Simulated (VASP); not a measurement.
# Si15C15Cl (a cell with a defect) in VASP: single point with r2SCAN

Aim: the single point of Si15C15Cl (a cell with a defect) with r2SCAN.

Everything below comes from runs of VASP 6.6.1. Logs are shortened: lines on timing, memory, paths and dates and some standing lists are left out, and cuts for length are marked.

## 1. The cell of the first run

The cell holds a defect, 31 atoms: a = 6.188 Å, b = 6.188 Å, c = 10.129 Å, α = 90.00°, β = 90.00°, γ = 120.00°.

## 2. Single point, r2SCAN, collinear spin

File POSCAR:

```
Si15C15Cl
1.0
    6.1879230256      0.0000000581      0.0000000000
   -3.0939615631      5.3588985078      0.0000000000
    0.0000000000      0.0000000000     10.1287833594
Si C Cl
15 15 1
Direct
    0.3312371425      0.1618361022      0.9371145412
   -0.0198781566     -0.0252004201      0.6976335948
    0.0016592281      0.0067094246      0.1882527858
    0.3322494482      0.6602049465      0.9388767432
    0.1798028556      0.8109185981      0.4335782699
   -0.0026192644      0.4967742589      0.6855866422
    0.0028148732      0.4931910649      0.1899784046
    0.8342742108      0.1645866917      0.9387755760
    0.6732104443      0.3454452925      0.4382293990
    0.4981752930     -0.0048050731      0.6876666850
    0.4986601316      0.0000245146      0.1878847012
    0.8306386113      0.6568004467      0.9404660172
    0.6342284853      0.8099231112      0.4346873557
    0.4996735492      0.4968943721      0.6847384892
    0.4866191242      0.4920574527      0.1888974952
    0.3272388384      0.1582277844      0.7497148841
    0.1625123134      0.3321008891      0.2371776807
   -0.0036933614     -0.0088370096      0.0001595705
    0.3322693182      0.6611742655      0.7511893459
    0.1634674560      0.8319790094      0.2492371315
   -0.0091506645      0.5134367088      0.5065149974
   -0.0005275412      0.4982394625      0.0024914808
    0.8309278208      0.1623084564      0.7526509238
    0.6647783413      0.3344338372      0.2499795105
    0.5055733536      0.0067138833      0.5020102525
    0.4985449228     -0.0035023002      0.0009927556
    0.8239637455      0.6458745450      0.7600328384
    0.6614995409      0.8311305240      0.2477110837
    0.5184677583      0.5104702738      0.5035393617
    0.4996534059      0.4950065886      0.0006467707
    0.0735676168      0.1210384759      0.4741602225
```

File INCAR.step1:

```
ALGO = Normal
EDIFF = 1E-5
ENCUT = 580
GGA = PE
GGA_COMPAT = False
ISMEAR = -1
ISPIN = 2
LASPH = True
LCHARG = False
LREAL = Auto
LWAVE = True
MAGMOM = 0.01 0.13 0 0 0 0 0 0.01 0 0 0 0.01 0 0 0 0 0.01 0.01 0 0 0 0.01 0.01 0 0 0 0.04 0 0.01 0 0.13
NBANDS = 88
NELECT = 129.0
NELM = 200
NUPDOWN = 1.0
PREC = Accurate
SIGMA = 0.01
```

File INCAR.step2:

```
ALGO = Normal
EDIFF = 1E-6
ENCUT = 580
GGA_COMPAT = False
ISIF = 2
ISMEAR = -1
ISPIN = 2
ISTART = 1
LASPH = True
LCHARG = True
LELF = True
LMIXTAU = True
LORBIT = 11
LREAL = Auto
LVHAR = True
LWAVE = False
MAGMOM = 0.01 0.13 0 0 0 0 0 0.01 0 0 0 0.01 0 0 0 0 0.01 0.01 0 0 0 0.01 0.01 0 0 0 0.04 0 0.01 0 0.13
METAGGA = R2SCAN
NBANDS = 88
NELECT = 129.0
NELM = 200
NUPDOWN = 1.0
PREC = Accurate
SIGMA = 0.01
```

File KPOINTS:

```
Automatic mesh
0
Gamma
  1 1 1
  0.25 0.25 0.25
```

Potentials or basis: VASP PAW PBE potentials, release 64 (Si, C, Cl).

On the command line:

```
$ cat potpaw_PBE.64/Si/POTCAR potpaw_PBE.64/C/POTCAR potpaw_PBE.64/Cl/POTCAR > POTCAR
$ cp INCAR.step1 INCAR
$ mpirun -np 1 vasp_std > vasp.out
$ cp INCAR.step2 INCAR
$ mpirun -np 1 vasp_std > vasp.out
```

OUTCAR:

```text
EDIFF = 1E-6
   ENCUT = 580
   ISIF = 2
   ISMEAR = -1
   ISPIN = 2
   ISTART = 1
   LASPH = True
   LORBIT = 11
   LREAL = Auto
   METAGGA = R2SCAN
   NELECT = 129.0
   NELM = 200
   NUPDOWN = 1.0
   PREC = Accurate

 ion  position               nearest neighbor table
   1  0.331  0.162  0.937-  26 1.90  30 1.90  16 1.90  18 1.91   2 3.07  12 3.08   4 3.08   8 3.08
                            11 3.09  10 3.10   3 3.10   8 3.10  15 3.10   4 3.11  12 3.11  14 3.12
   2  0.980  0.975  0.698-  27 1.87  23 1.89  16 1.93  31 2.40  14 2.97  12 2.99   6 3.02   8 3.04
                            10 3.05   1 3.07  10 3.15
   3  0.002  0.007  0.188-  17 1.81  20 1.91  18 1.91  28 1.92  15 3.00   7 3.01   8 3.07  11 3.09
                            11 3.10   1 3.10  12 3.13
   4  0.332  0.660  0.939-  30 1.89  22 1.90  19 1.90  26 1.91  15 3.07   8 3.07   1 3.08  12 3.09
                            12 3.09   7 3.10   1 3.11  11 3.11   8 3.11  10 3.11  14 3.13   6 3.13
   5  0.180  0.811  0.434-  21 1.77  20 1.88  25 1.89  31 2.35  13 2.82   7 3.00   9 3.02  11 3.02
                             6 3.06  10 3.09
   6  0.997  0.497  0.686-  21 1.82  27 1.89  19 1.91  23 1.92   2 3.02   9 3.05   5 3.06  14 3.08
                            10 3.09  10 3.10  14 3.11  12 3.12   8 3.12   4 3.13
   7  0.003  0.493  0.190-  17 1.78  22 1.90  24 1.91  20 1.91  15 3.00   5 3.00   3 3.01   9 3.07
                            11 3.09   8 3.09   4 3.10  12 3.10  11 3.10
   8  0.834  0.165  0.939-  23 1.89  22 1.90  18 1.90  26 1.91   2 3.04  12 3.06   3 3.07   4 3.07
                             1 3.08   7 3.09  11 3.10   1 3.10   4 3.11  10 3.12   6 3.12  12 3.13
   9  0.673  0.345  0.438-  29 1.84  21 1.84  24 1.91  25 1.93  13 3.00   5 3.02  14 3.04   6 3.05
                             7 3.07  15 3.10  11 3.14  10 3.15
  10  0.498  0.995  0.688-  25 1.88  16 1.90  23 1.90  19 1.90   2 3.05  14 3.09  13 3.09   6 3.09
                             5 3.09   1 3.10   6 3.10  14 3.10   4 3.11   8 3.12   2 3.15   9 3.15
  11  0.499  0.000  0.188-  28 1.88  26 1.89  24 1.90  20 1.90   5 3.02  13 3.05  15 3.08   7 3.09
                             3 3.09   1 3.09   3 3.10   8 3.10   7 3.10  15 3.11   4 3.11   9 3.14
  12  0.831  0.657  0.940-  27 1.83  22 1.86  30 1.88  18 1.89   2 2.99   8 3.06   1 3.08   4 3.09
                             4 3.09   7 3.10   1 3.11   6 3.12  15 3.12   8 3.13   3 3.13  14 3.14
  13  0.634  0.810  0.435-  29 1.76  25 1.88  28 1.90  31 2.45   5 2.82   9 3.00  15 3.02  14 3.04
                            11 3.05  10 3.09
  14  0.500  0.497  0.685-  29 1.84  27 1.90  19 1.90  16 1.93   2 2.97  13 3.04   9 3.04   6 3.08
                            10 3.09  10 3.10   6 3.11   1 3.12   4 3.13  12 3.14
  15  0.487  0.492  0.189-  17 1.80  24 1.90  30 1.91  28 1.91   7 3.00   3 3.00  13 3.02   4 3.07
                            11 3.08   9 3.10   1 3.10  11 3.11  12 3.12
  16  0.327  0.158  0.750-  10 1.90   1 1.90  14 1.93   2 1.93
  17  0.163  0.332  0.237-   7 1.78  15 1.80   3 1.81
  18  0.996  0.991  0.000-  12 1.89   8 1.90   1 1.91   3 1.91
  19  0.332  0.661  0.751-  14 1.90   4 1.90  10 1.90   6 1.91
  20  0.163  0.832  0.249-   5 1.88  11 1.90   3 1.91   7 1.91
  21  0.991  0.513  0.507-   5 1.77   6 1.82   9 1.84
  22  0.999  0.498  0.002-  12 1.86   4 1.90   7 1.90   8 1.90
  23  0.831  0.162  0.753-   8 1.89   2 1.89  10 1.90   6 1.92
  24  0.665  0.334  0.250-  11 1.90  15 1.90   9 1.91   7 1.91
  25  0.506  0.007  0.502-  10 1.88  13 1.88   5 1.89   9 1.93
  26  0.499  0.996  0.001-  11 1.89   1 1.90   8 1.91   4 1.91
  27  0.824  0.646  0.760-  12 1.83   2 1.87   6 1.89  14 1.90
  28  0.661  0.831  0.248-  11 1.88  13 1.90  15 1.91   3 1.92
  29  0.518  0.510  0.504-  13 1.76   9 1.84  14 1.84
  30  0.500  0.495  0.001-  12 1.88   4 1.89   1 1.90  15 1.91
  31  0.074  0.121  0.474-   5 2.35   2 2.40  13 2.45

  LATTYP: Found a hexagonal cell.
 ALAT       =     6.1879230256
 C/A-ratio  =     1.6368631797

  Lattice vectors:

 A1 = (   6.1879230256,   0.0000000581,   0.0000000000)
 A2 = (  -3.0939615631,   5.3588985078,   0.0000000000)
 A3 = (   0.0000000000,   0.0000000000,  10.1287833594)

Analysis of symmetry for initial positions (statically):
=====================================================================
 Subroutine PRICEL returns:
 Original cell was already a primitive cell.

 Routine SETGRP: Setting up the symmetry group for a
 hexagonal supercell.

 Subroutine GETGRP returns: Found  1 space group operations
 (whereof  1 operations were pure point group operations)
 out of a pool of 24 trial point group operations.

The static configuration has the point symmetry C_1 .

Analysis of symmetry for dynamics (positions and initial velocities):
=====================================================================
 Subroutine PRICEL returns:
[... 156 lines left out ...]
   ISPIN  =      2    spin polarized calculation?
   LNONCOLLINEAR =      F non collinear calculations
   LSORBIT =      F    spin-orbit coupling
   LASPH  =      T    aspherical Exc in radial PAW
   ENCUT  =  580.0 eV  42.63 Ry    6.53 a.u.  12.15 12.15 19.89*2*pi/ulx,y,z
   NELM   =    200;   NELMIN=  2; NELMDL=  0     # of ELM steps
   EDIFF  = 0.1E-05   stopping-criterion for ELM
   LREAL  =      T    real-space projection
   EDIFFG = 0.1E-04   stopping-criterion for IOM
   NSW    =      0    number of steps for IOM
   IBRION =     -1    ionic relax: 0-MD 1-quasi-New 2-CG
   NFREE  =      0    steps in history (QN), initial steepest desc. (CG)
   ISIF   =      2    stress and relaxation
   ISYM   =      2    0-nonsym 1-usesym 2-fastsym
   POTIM  = 0.5000    time-step for ionic-motion
   TEBEG  =    0.0;   TEEND  =   0.0 temperature during run
   PSTRESS=    0.0 pullay stress
   NELECT =     129.0000    total number of electrons
   NUPDOWN=       1.0000    fix difference up-down
   EMIN   =  10.00;   EMAX   =-10.00  energy-range for DOS
   EFERMI =   0.00;   METHOD = LEGACY
   ISMEAR =    -1;   SIGMA  =   0.01  broadening in eV -4-tet -1-fermi 0-gaus
   EFERMI_NEDOS =   21; number of points for ismear=-14 and -15
   IALGO  =     38    algorithm
   IMIX   =      4    mixing-type and parameters
     AMIX     =   0.40;   BMIX     =  1.00
     AMIX_MAG =   1.60;   BMIX_MAG =  1.00
  volume/ion in A,a.u.               =      10.83        73.12
  Fermi-wavevector in a.u.,A,eV,Ry     =   1.189996  2.248766 19.267080  1.416090
  Thomas-Fermi vector in A             =   2.326091
   LORBIT       =     11    0 simple, 1 ext, 2 COOP (PROOUT), +10 PAW based schemes
   METAGGA = R2SCAN    functional components
   LHFCALC =     F    Hartree Fock is set to
   AEXX    =    0.0000 exact exchange contribution
   IVDW    =     0    specifies the selected vdW correction
   LEPSILON=     F    determine dielectric tensor
   LRPA    =     F    only Hartree local field effects (RPA)
 spin polarized calculation
  energy-cutoff  :      580.00
  volume of cell :      335.88
 maximum number of plane-waves:     10663
 NGX is ok and might be reduce to    50
   NGX = 25   NGY = 25   NGZ = 39

 number of electron     129.0000001 magnetization       1.0000000

 Free energy of the ion-electron system (eV)
  ---------------------------------------------------
  ext. energy  EPLUGINS =         0.00000000
  ---------------------------------------------------
  free energy    TOTEN  =      -276.73182705 eV

  energy without entropy =     -276.73182705  energy(sigma->0) =     -276.73182705

 E-fermi :   8.8876     XC(G=0): -11.8761

 val. band max:       10.5562033891   @ k =   0.2500   0.5000   0.2500
 cond. band min:      11.1772753053   @ k =   0.5000   0.2500   0.2500
 fundamental gap:      0.6210719162
 Fermi energy:        10.8297615066

 spin component 1

 k-point     1 :       0.2500    0.2500    0.2500
  band No.  band energies     occupation
      1      -9.8016      1.00000
      2      -7.7598      1.00000
      3      -7.0230      1.00000
      4      -6.7820      1.00000
      5      -6.6212      1.00000
      6      -6.1841      1.00000
[... 463 lines left out ...]
     75      13.3594      0.00000
     76      13.5297      0.00000
 Fermi energy:         8.8875580628

 spin component 2

 k-point     1 :       0.2500    0.2500    0.2500
  band No.  band energies     occupation
      1      -9.6123      1.00000
      2      -7.7310      1.00000
      3      -6.9839      1.00000
      4      -6.7561      1.00000
      5      -6.5940      1.00000
      6      -6.1590      1.00000
[... 463 lines left out ...]
     75      13.4340      0.00000
     76      13.5658      0.00000
 [bands above 76 left out]

------------------------ aborting loop because EDIFF is reached ----------------------------------------

  FORCE on cell =-STRESS in cart. coord.  units (eV):
  Direction    XX          YY          ZZ          XY          YZ          ZX
  --------------------------------------------------------------------------------------
  -------------------------------------------------------------------------------------
  Total       16.6517994      8.5153508     38.8958541     -1.6535819     -1.5440410     -0.1401547
  in kB       79.4317323     40.6195782    185.5394117     -7.8878486     -7.3653212     -0.6685601
  external PRESSURE =     101.8635741 kB  Pullay stress =       0.0000000 kB

 VOLUME and BASIS-vectors are now :
 -----------------------------------------------------------------------------
  energy-cutoff  :      580.00
  volume of cell :      335.88
      direct lattice vectors                 reciprocal lattice vectors
     6.187923026  0.000000058  0.000000000     0.161605112  0.093302757  0.000000000
    -3.093961563  5.358898508  0.000000000    -0.000000002  0.186605511  0.000000000
     0.000000000  0.000000000 10.128783359     0.000000000  0.000000000  0.098728541

 POSITION                                       TOTAL-FORCE (eV/Angst)
 -----------------------------------------------------------------------------------
      1.54896      0.86726      9.49183        -0.152860      0.059737     -0.075802
      3.04893      5.22385      7.06618         0.231881     -0.138291      0.078896
     -0.01049      0.03596      1.90677        -0.119321      0.185997      0.001233
      0.01329      3.53797      9.50968        -0.081021      0.055766     -0.149992
     -1.39634      4.34563      4.39162         0.108315     -0.217448      0.247502
      4.63471      2.66216      6.94416         0.116456      0.080384     -0.057191
[... 23 lines left out ...]
      1.56029      2.65269      0.00655         0.041736      0.058259      0.124002
      0.08074      0.64863      4.80267        -0.396516     -0.476743     -0.057280
 -----------------------------------------------------------------------------------
    total drift:                               -0.012561      0.001023     -0.021813

  FREE ENERGIE OF THE ION-ELECTRON SYSTEM (eV)
  ---------------------------------------------------
  free  energy   TOTEN  =      -276.7318270461 eV

  energy  without entropy=     -276.7318270460  energy(sigma->0) =     -276.73182705

 total charge

# of ion       s       p       d       tot
------------------------------------------
    1        0.719   0.978   0.000   1.697
    2        0.750   0.944   0.000   1.694
    3        0.720   0.982   0.000   1.702
    4        0.718   0.978   0.000   1.696
    5        0.735   0.962   0.000   1.697
    6        0.717   0.982   0.000   1.698
[... 23 lines left out ...]
   30        0.866   1.696   0.000   2.562
   31        1.656   3.466   0.000   5.122
--------------------------------------------------
tot         25.524  43.415   0.000  68.939

 magnetization (x)

# of ion       s       p       d       tot
------------------------------------------
    1        0.002   0.003   0.000   0.005
    2        0.062   0.152   0.000   0.214
    3        0.000   0.001   0.000   0.001
    4        0.000   0.000   0.000   0.000
    5        0.003   0.001   0.000   0.004
    6        0.001   0.002   0.000   0.003
[... 23 lines left out ...]
   30        0.001   0.004   0.000   0.006
   31        0.008   0.112   0.000   0.120
--------------------------------------------------
tot          0.115   0.366   0.000   0.480
```

Run time: 66 min. Hardware: 1 thread of Intel Xeon 8259CL, shared host; peak memory 0.86 GiB.

What came out:

```
Free energy                                           : -276.7318 eV
Largest force                                         : 0.623 eV/Å
Net moment                                            : 1.00 μB per cell
Site moments                                          : Si +0.01, +0.21, +0.00 (each value once); C -0.00, +0.02, +0.01, +0.00, +0.04 (each value once); Cl +0.12 μB
Valence electrons inside the program's atomic spheres : Si 1.70, 1.69, 1.71, 1.75 (each value once); C 2.52, 2.58, 2.55, 2.54, 2.57, 2.59, 2.56 (each value once); Cl 5.12
```

Forces in eV/Å, atoms in the order of the input:
```
Si  -0.153  0.060 -0.076
Si   0.232 -0.138  0.079
Si  -0.119  0.186  0.001
Si  -0.081  0.056 -0.150
Si   0.108 -0.217  0.248
Si   0.116  0.080 -0.057
Si  -0.111 -0.014 -0.031
Si  -0.027  0.020  0.052
Si   0.056  0.044  0.106
Si   0.010 -0.064 -0.001
Si  -0.145  0.166  0.064
Si  -0.176  0.075 -0.112
Si  -0.055  0.105 -0.001
Si   0.065 -0.068 -0.193
Si  -0.175 -0.089  0.086
C   -0.130  0.022  0.091
C    0.328 -0.071 -0.373
C    0.008 -0.055  0.047
C   -0.156  0.074  0.062
C    0.270 -0.085 -0.112
C   -0.096  0.396 -0.248
C   -0.005 -0.079 -0.094
C   -0.124  0.056  0.035
C    0.129 -0.133 -0.131
C    0.016 -0.044 -0.158
C    0.085 -0.018  0.017
C   -0.103 -0.021  0.296
C    0.227 -0.069  0.189
C    0.360  0.244  0.295
C    0.042  0.058  0.124
Cl  -0.397 -0.477 -0.057
```

Caveat: the k points lie up to 0.59 Å⁻¹ apart; the cell carries a net charge on a neutralising background, which shifts energy and pressure; the cell is charged against a uniform background, so pressure and absolute levels hang on convention; the PAW data sets were made with another functional, which shifts forces and pressure a little; the total moment is fixed, so each spin has its own Fermi level and the state may be an excited one.
